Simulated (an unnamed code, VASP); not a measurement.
## MnSe in two plane-wave programs

Aim: how closely do two programs agree when they are given the same cell, functional and k mesh? The cell comes out of the VASP series on this material, whose earlier steps may have relaxed, scaled or displaced it; both programs get it as it stands.

Calculated with the unnamed code; plane waves, with VASP 6.6.1 beside it; relaxation of cell and atoms at PBE and relaxation of cell and atoms at PBEsol, DFT+U.

## Step 1: Starting point

The structure is trigonal, space group R-3m (No. 166). Conventional cell: a = 3.819 Å, b = 3.819 Å, c = 9.333 Å, α = 90.00°, β = 90.00°, γ = 120.00°. Se has 6 Mn at 2.70 Å nearest. Nearest to Mn lie 6 Se at 2.70 Å. Farther neighbours and most contacts between anions are not listed.

As a file:

```xyz
4
Lattice="0.0000 2.7004 2.7004 2.7004 0.0000 2.7004 5.3925 5.3925 0.0084" Properties=species:S:1:pos:R:3 pbc="T T T"
Se    2.6983    2.6983    2.7026
Se    5.3946    5.3946    2.7068
Mn    0.0000    0.0000    0.0000
Mn    2.6962    2.6962    0.0042
```

## Step 2: VASP: relaxation of cell and atoms, PBE

The relaxed volume is the usual yardstick between codes: its relative difference is about their pressure difference at one cell divided by the bulk modulus.

Lines of VASP's logs that name or quote its potential files are left out.

Input file INCAR:

```
SYSTEM = MnSe
PREC = Accurate
ENCUT = 450
EDIFF = 1E-06
NELM = 100
ISMEAR = 0
SIGMA = 0.03
LREAL = .FALSE.
ALGO = Normal
GGA = PE
NBANDS = 27
ISPIN = 2
MAGMOM = 0 0 4 -4
LMAXMIX = 4
LORBIT = 11
LWAVE = .FALSE.
LCHARG = .FALSE.
KPAR = 4
IBRION = 2
NSW = 50
ISIF = 3
EDIFFG = -0.006
```

Input file POSCAR:

```
MnSe
1.0
    0.0000000000      2.7004465793      2.7004465793
    2.7004465793      0.0000000000      2.7004465793
    5.3924705617      5.3924705617      0.0084225969
Se Mn
2 2
Direct
    0.5000000000      0.5000000000      0.2500000000
    0.5000000000      0.5000000000      0.7500000000
    0.0000000000      0.0000000000      0.0000000000
    0.0000000000      0.0000000000      0.5000000000
```

Input file KPOINTS:

```
Automatic mesh
0
Gamma
8 8 8
0 0 0
```

Potentials, in the order of the species: Se and Mn_pv (PBE family, release 64).

The run is started by

```bash
> mpirun -np 4 vasp_std
```

Numbers of over 12 decimals in the logs are rounded to 6 here.

Output:

```text
[banner, memory and clock lines left out]
running    4 mpi-ranks, on    1 nodes
 distrk:  each k-point on    1 cores,    4 groups
 distr:  one band on    1 cores,    1 groups

 POSCAR found type information on POSCAR SeMn
 POSCAR found :  2 types and       4 ions
 LDA part: xc-table for (Slater+PW92), standard interpolation
 POSCAR, INCAR and KPOINTS ok, starting setup
 FFT: planning ... GRIDC
 FFT: planning ... GRID_SOFT
 FFT: planning ... GRID
 WAVECAR not read
 entering main loop
       N       E                     dE             d eps       ncg     rms          rms(c)
DAV:   1     0.332639197877E+03    0.33264E+03   -0.19533E+04  7828   0.133E+03
DAV:   2    -0.364517277839E+01   -0.33628E+03   -0.32523E+03  7149   0.379E+02
DAV:   3    -0.275988493334E+02   -0.23954E+02   -0.23413E+02  8199   0.103E+02
DAV:   4    -0.282331001278E+02   -0.63425E+00   -0.63209E+00  7916   0.162E+01
DAV:   5    -0.282411419687E+02   -0.80418E-02   -0.80403E-02  7948   0.221E+00    0.131E+01
DAV:   6    -0.266631947974E+02    0.15779E+01   -0.16784E+01  8163   0.385E+01    0.125E+01
DAV:   7    -0.265888658955E+02    0.74329E-01   -0.20756E+00  7495   0.155E+01    0.694E+00
DAV:   8    -0.265915395735E+02   -0.26737E-02   -0.13321E-01  8288   0.268E+00    0.372E+00
DAV:   9    -0.265836789726E+02    0.78606E-02   -0.34528E-02  7647   0.189E+00    0.364E-01
DAV:  10    -0.265856888247E+02   -0.20099E-02   -0.82538E-03  7455   0.752E-01    0.176E-01
DAV:  11    -0.265858863831E+02   -0.19756E-03   -0.67941E-04  7530   0.165E-01    0.871E-02
DAV:  12    -0.265859548318E+02   -0.68449E-04   -0.37436E-04  7506   0.945E-02    0.546E-02
DAV:  13    -0.265859764731E+02   -0.21641E-04   -0.19694E-05  7492   0.271E-02    0.287E-02
DAV:  14    -0.265859807071E+02   -0.42339E-05   -0.86207E-06  7512   0.198E-02    0.902E-03
DAV:  15    -0.265859813857E+02   -0.67868E-06   -0.15718E-06  5727   0.111E-02
   1 F= -.26585981E+02 E0= -.26585981E+02  d E =-.265860E+02  mag=     0.0000
 curvature:   0.00 expect dE= 0.000E+00 dE for cont linesearch  0.000E+00
 trial: gam= 0.00000 g(F)=  0.441E-59 g(S)=  0.160E-03 ort = 0.000E+00 (trialstep = 0.100E+01)
 search vector abs. value=  0.160E-03
 bond charge predicted
       N       E                     dE             d eps       ncg     rms          rms(c)
DAV:   1    -0.265887483353E+02   -0.27676E-02   -0.48714E-02  7392   0.253E+00    0.500E-01
DAV:   2    -0.265862415366E+02    0.25068E-02   -0.14741E-02  7450   0.152E+00    0.457E-01
DAV:   3    -0.265861652440E+02    0.76293E-04   -0.55008E-04  7426   0.266E-01    0.858E-02
DAV:   4    -0.265860730345E+02    0.92209E-04   -0.33280E-04  8348   0.131E-01    0.525E-02
DAV:   5    -0.265860536633E+02    0.19371E-04   -0.98800E-05  7663   0.834E-02    0.302E-02
DAV:   6    -0.265860516632E+02    0.20001E-05   -0.92707E-06  7491   0.204E-02    0.830E-03
DAV:   7    -0.265860519418E+02   -0.27862E-06   -0.17796E-06  4415   0.122E-02
   2 F= -.26586052E+02 E0= -.26586052E+02  d E =-.705561E-04  mag=     0.0000
 trial-energy change:   -0.000071  1 .order   -0.000084   -0.000160   -0.000007
 step:   1.1090(harm=  1.0467)  dis= 0.00000  next Energy=   -26.586052 (dE=-0.709E-04)
 reached required accuracy - stopping structural energy minimisation
```

Parts of OUTCAR (step 2):

```text
ion  position               nearest neighbor table
   1  0.500  0.500  0.250-   3 2.70   3 2.70   4 2.70   3 2.70   4 2.70   4 2.70
   2  0.500  0.500  0.750-   4 2.70   3 2.70   4 2.70   3 2.70   4 2.70   3 2.70
   3  0.000  0.000  0.000-   2 2.70   1 2.70   2 2.70   1 2.70   2 2.70   1 2.70
   4  0.000  0.000  0.500-   1 2.70   1 2.70   2 2.70   1 2.70   2 2.70   2 2.70

  LATTYP: Found a trigonal (rhomboedric) cell.
 ALAT       =     6.6009639449
 COS(alpha) =     0.8326381532

 Subroutine GETGRP returns: Found 12 space group operations
 (whereof 12 operations were pure point group operations)

The static configuration has the point symmetry D_3d.

 Found     65 irreducible k-points:

   k-points           NKPTS =     65   k-points in BZ     NKDIM =     65   number of bands    NBANDS=     27

   dimension x,y,z NGX =    28 NGY =   28 NGZ =   54
   dimension x,y,z NGXF=    56 NGYF=   56 NGZF=  108

   ENCUT  =  450.0 eV  33.07 Ry    5.75 a.u.   6.61  6.61 13.19*2*pi/ulx,y,z

   NELECT =      38.0000    total number of electrons

 k-points in reciprocal lattice and weights: Automatic mesh
   0.00000000  0.00000000  0.00000000       0.002
   0.12500000  0.00000000 -0.00000000       0.012
   0.25000000  0.00000000 -0.00000000       0.012
   0.37500000  0.00000000  0.00000000       0.012
   0.50000000  0.00000000 -0.00000000       0.006
   0.12500000  0.12500000  0.00000000       0.012
   0.25000000  0.12500000  0.00000000       0.023
   0.37500000  0.12500000  0.00000000       0.023
   0.50000000  0.12500000  0.00000000       0.023
[...]
0.00000000  0.00000000  0.50000000       0.002
   0.50000000  0.00000000  0.50000000       0.006

 average (electrostatic) potential at core
       1 -52.7105       2 -52.7105       3 -69.2432       4 -69.2432

 E-fermi :   5.9077

 spin component 1
 k-point     1 :       0.0000    0.0000    0.0000
  band No.  band energies     occupation
    ...
     15       4.3844      1.00000
     16       4.3844      1.00000
     17       4.5728      1.00000
     18       4.5728      1.00000
     19       4.6057      1.00000
     20       6.6757      0.00000
     21       6.6757      0.00000
     22       6.7642      0.00000
     23       7.7073      0.00000
     24       8.2250      0.00000
    ...

 k-point     2 :       0.1250    0.0000   -0.0000
  band No.  band energies     occupation
    ...
     15       3.4752      1.00000
     16       3.7814      1.00000
     17       3.8716      1.00000
     18       5.0412      1.00000
     19       5.1209      1.00000
     20       6.6234      0.00000
     21       6.8208      0.00000
     22       6.8469      0.00000
     23       7.6488      0.00000
     24       7.7566      0.00000
    ...

 k-point     3 :       0.2500    0.0000   -0.0000
  band No.  band energies     occupation
    ...
     15       2.9178      1.00000
     16       3.3355      1.00000
     17       3.5212      1.00000
     18       5.1152      1.00000
     19       5.2210      1.00000
     20       6.4623      0.00000
     21       6.9592      0.00000
     22       7.0633      0.00000
     23       7.5497      0.00000
     24       7.6590      0.00000
    ...

 k-point     4 :       0.3750    0.0000    0.0000
  band No.  band energies     occupation
    ...
     15       2.8736      1.00000
     16       3.2550      1.00000
     17       3.2946      1.00000
     18       4.7843      1.00000
     19       5.0709      1.00000
     20       6.3456      0.00000
     21       7.1055      0.00000
     22       7.1119      0.00000
     23       7.6553      0.00000
     24       8.0608      0.00000
    ...

 k-point     5 :       0.5000    0.0000   -0.0000
  band No.  band energies     occupation
    ...
     15       2.8436      1.00000
     16       3.0751      1.00000
     17       3.2251      1.00000
     18       4.6065      1.00000
     19       4.9824      1.00000
     20       6.2554      0.00000
     21       6.9755      0.00000
     22       7.1715      0.00000
     23       7.2651      0.00000
     24       8.3426      0.00000
    ...

 k-point     6 :       0.1250    0.1250    0.0000
  band No.  band energies     occupation
    ...
     15       3.1180      1.00000
     16       4.2538      1.00000
     17       4.3477      1.00000
     18       4.4745      1.00000
     19       4.7293      1.00000
     20       6.6521      0.00000
     21       6.7874      0.00000
     22       6.8415      0.00000
     23       7.3740      0.00000
     24       8.1448      0.00000
    ...

  Total        0.0038589      0.0038589      0.0038589     -0.0117716      0.0117716      0.0117716
  in kB        0.0788465      0.0788465      0.0788465     -0.2405249      0.2405249      0.2405249
  external PRESSURE =       0.0788465 kB  Pullay stress =       0.0000000 kB

  energy-cutoff  :      450.00
  volume of cell :       78.41
      direct lattice vectors                 reciprocal lattice vectors
     0.000000000  2.699051941  2.699051941    -0.185436332  0.185064133  0.185436332
     2.699051941  0.000000000  2.699051941     0.185064133 -0.185436332  0.185436332
     5.387290763  5.387290763  0.010813119     0.092904266  0.092904266 -0.092904266

 POSITION                                       TOTAL-FORCE (eV/Angst)
 -----------------------------------------------------------------------------------
      2.69635      2.69635      2.70176        -0.000000      0.000000     -0.000000
      5.38999      5.38999      2.70716        -0.000000      0.000000     -0.000000
      5.38729      5.38729      0.01081         0.000000      0.000000      0.000000
      5.39270      2.69365      2.70446        -0.000000     -0.000000      0.000000
 -----------------------------------------------------------------------------------
    total drift:                                0.000000      0.000000      0.000000

  FREE ENERGIE OF THE ION-ELECTRON SYSTEM (eV)
  ---------------------------------------------------
  free  energy   TOTEN  =       -26.5860519418 eV

  energy  without entropy=      -26.5860519418  energy(sigma->0) =      -26.58605194

 reached required accuracy - stopping structural energy minimisation

 total charge
# of ion       s       p       d       tot
------------------------------------------
    1        1.446   2.412   0.035   3.893
    2        1.446   2.412   0.035   3.893
    3        0.218   6.156   4.966  11.339
    4        0.218   6.156   4.966  11.339
--------------------------------------------------
tot          3.328  17.137  10.000  30.465

 magnetization (x)
# of ion       s       p       d       tot
------------------------------------------
    1        0.000   0.000   0.000   0.000
    2        0.000   0.000   0.000   0.000
    3        0.021   0.015   4.127   4.163
    4       -0.021  -0.015  -4.127  -4.163
--------------------------------------------------
tot          0.000   0.000   0.000   0.000

[... 1 further part left out ...]
```

The magnetic state follows from one typed start and may not be the lowest. The gap is read on the k-mesh alone, so it is an upper bound where the band edges lie off the mesh. LASPH is off, so gradient terms of the non-spherical density inside the spheres are left out; for open d or f shells this can shift gaps and moments. The run keeps the 12 symmetry operations of its start, so it cannot find a distortion of lower symmetry.

[end of part 1 of 2]

[Lines on the potential files, build, host, timing and source positions are cut from VASP's logs without a mark.]

[Logs are printed without paths, hosts, clocks, repeated set-up lines and the standing remarks that a program may print on its own settings, such as how far it seeks lower states.]

[Hosts, paths, dates, database ids (printed as entryN), source tags and the programs' standing remarks are cut or masked in the printed files.]
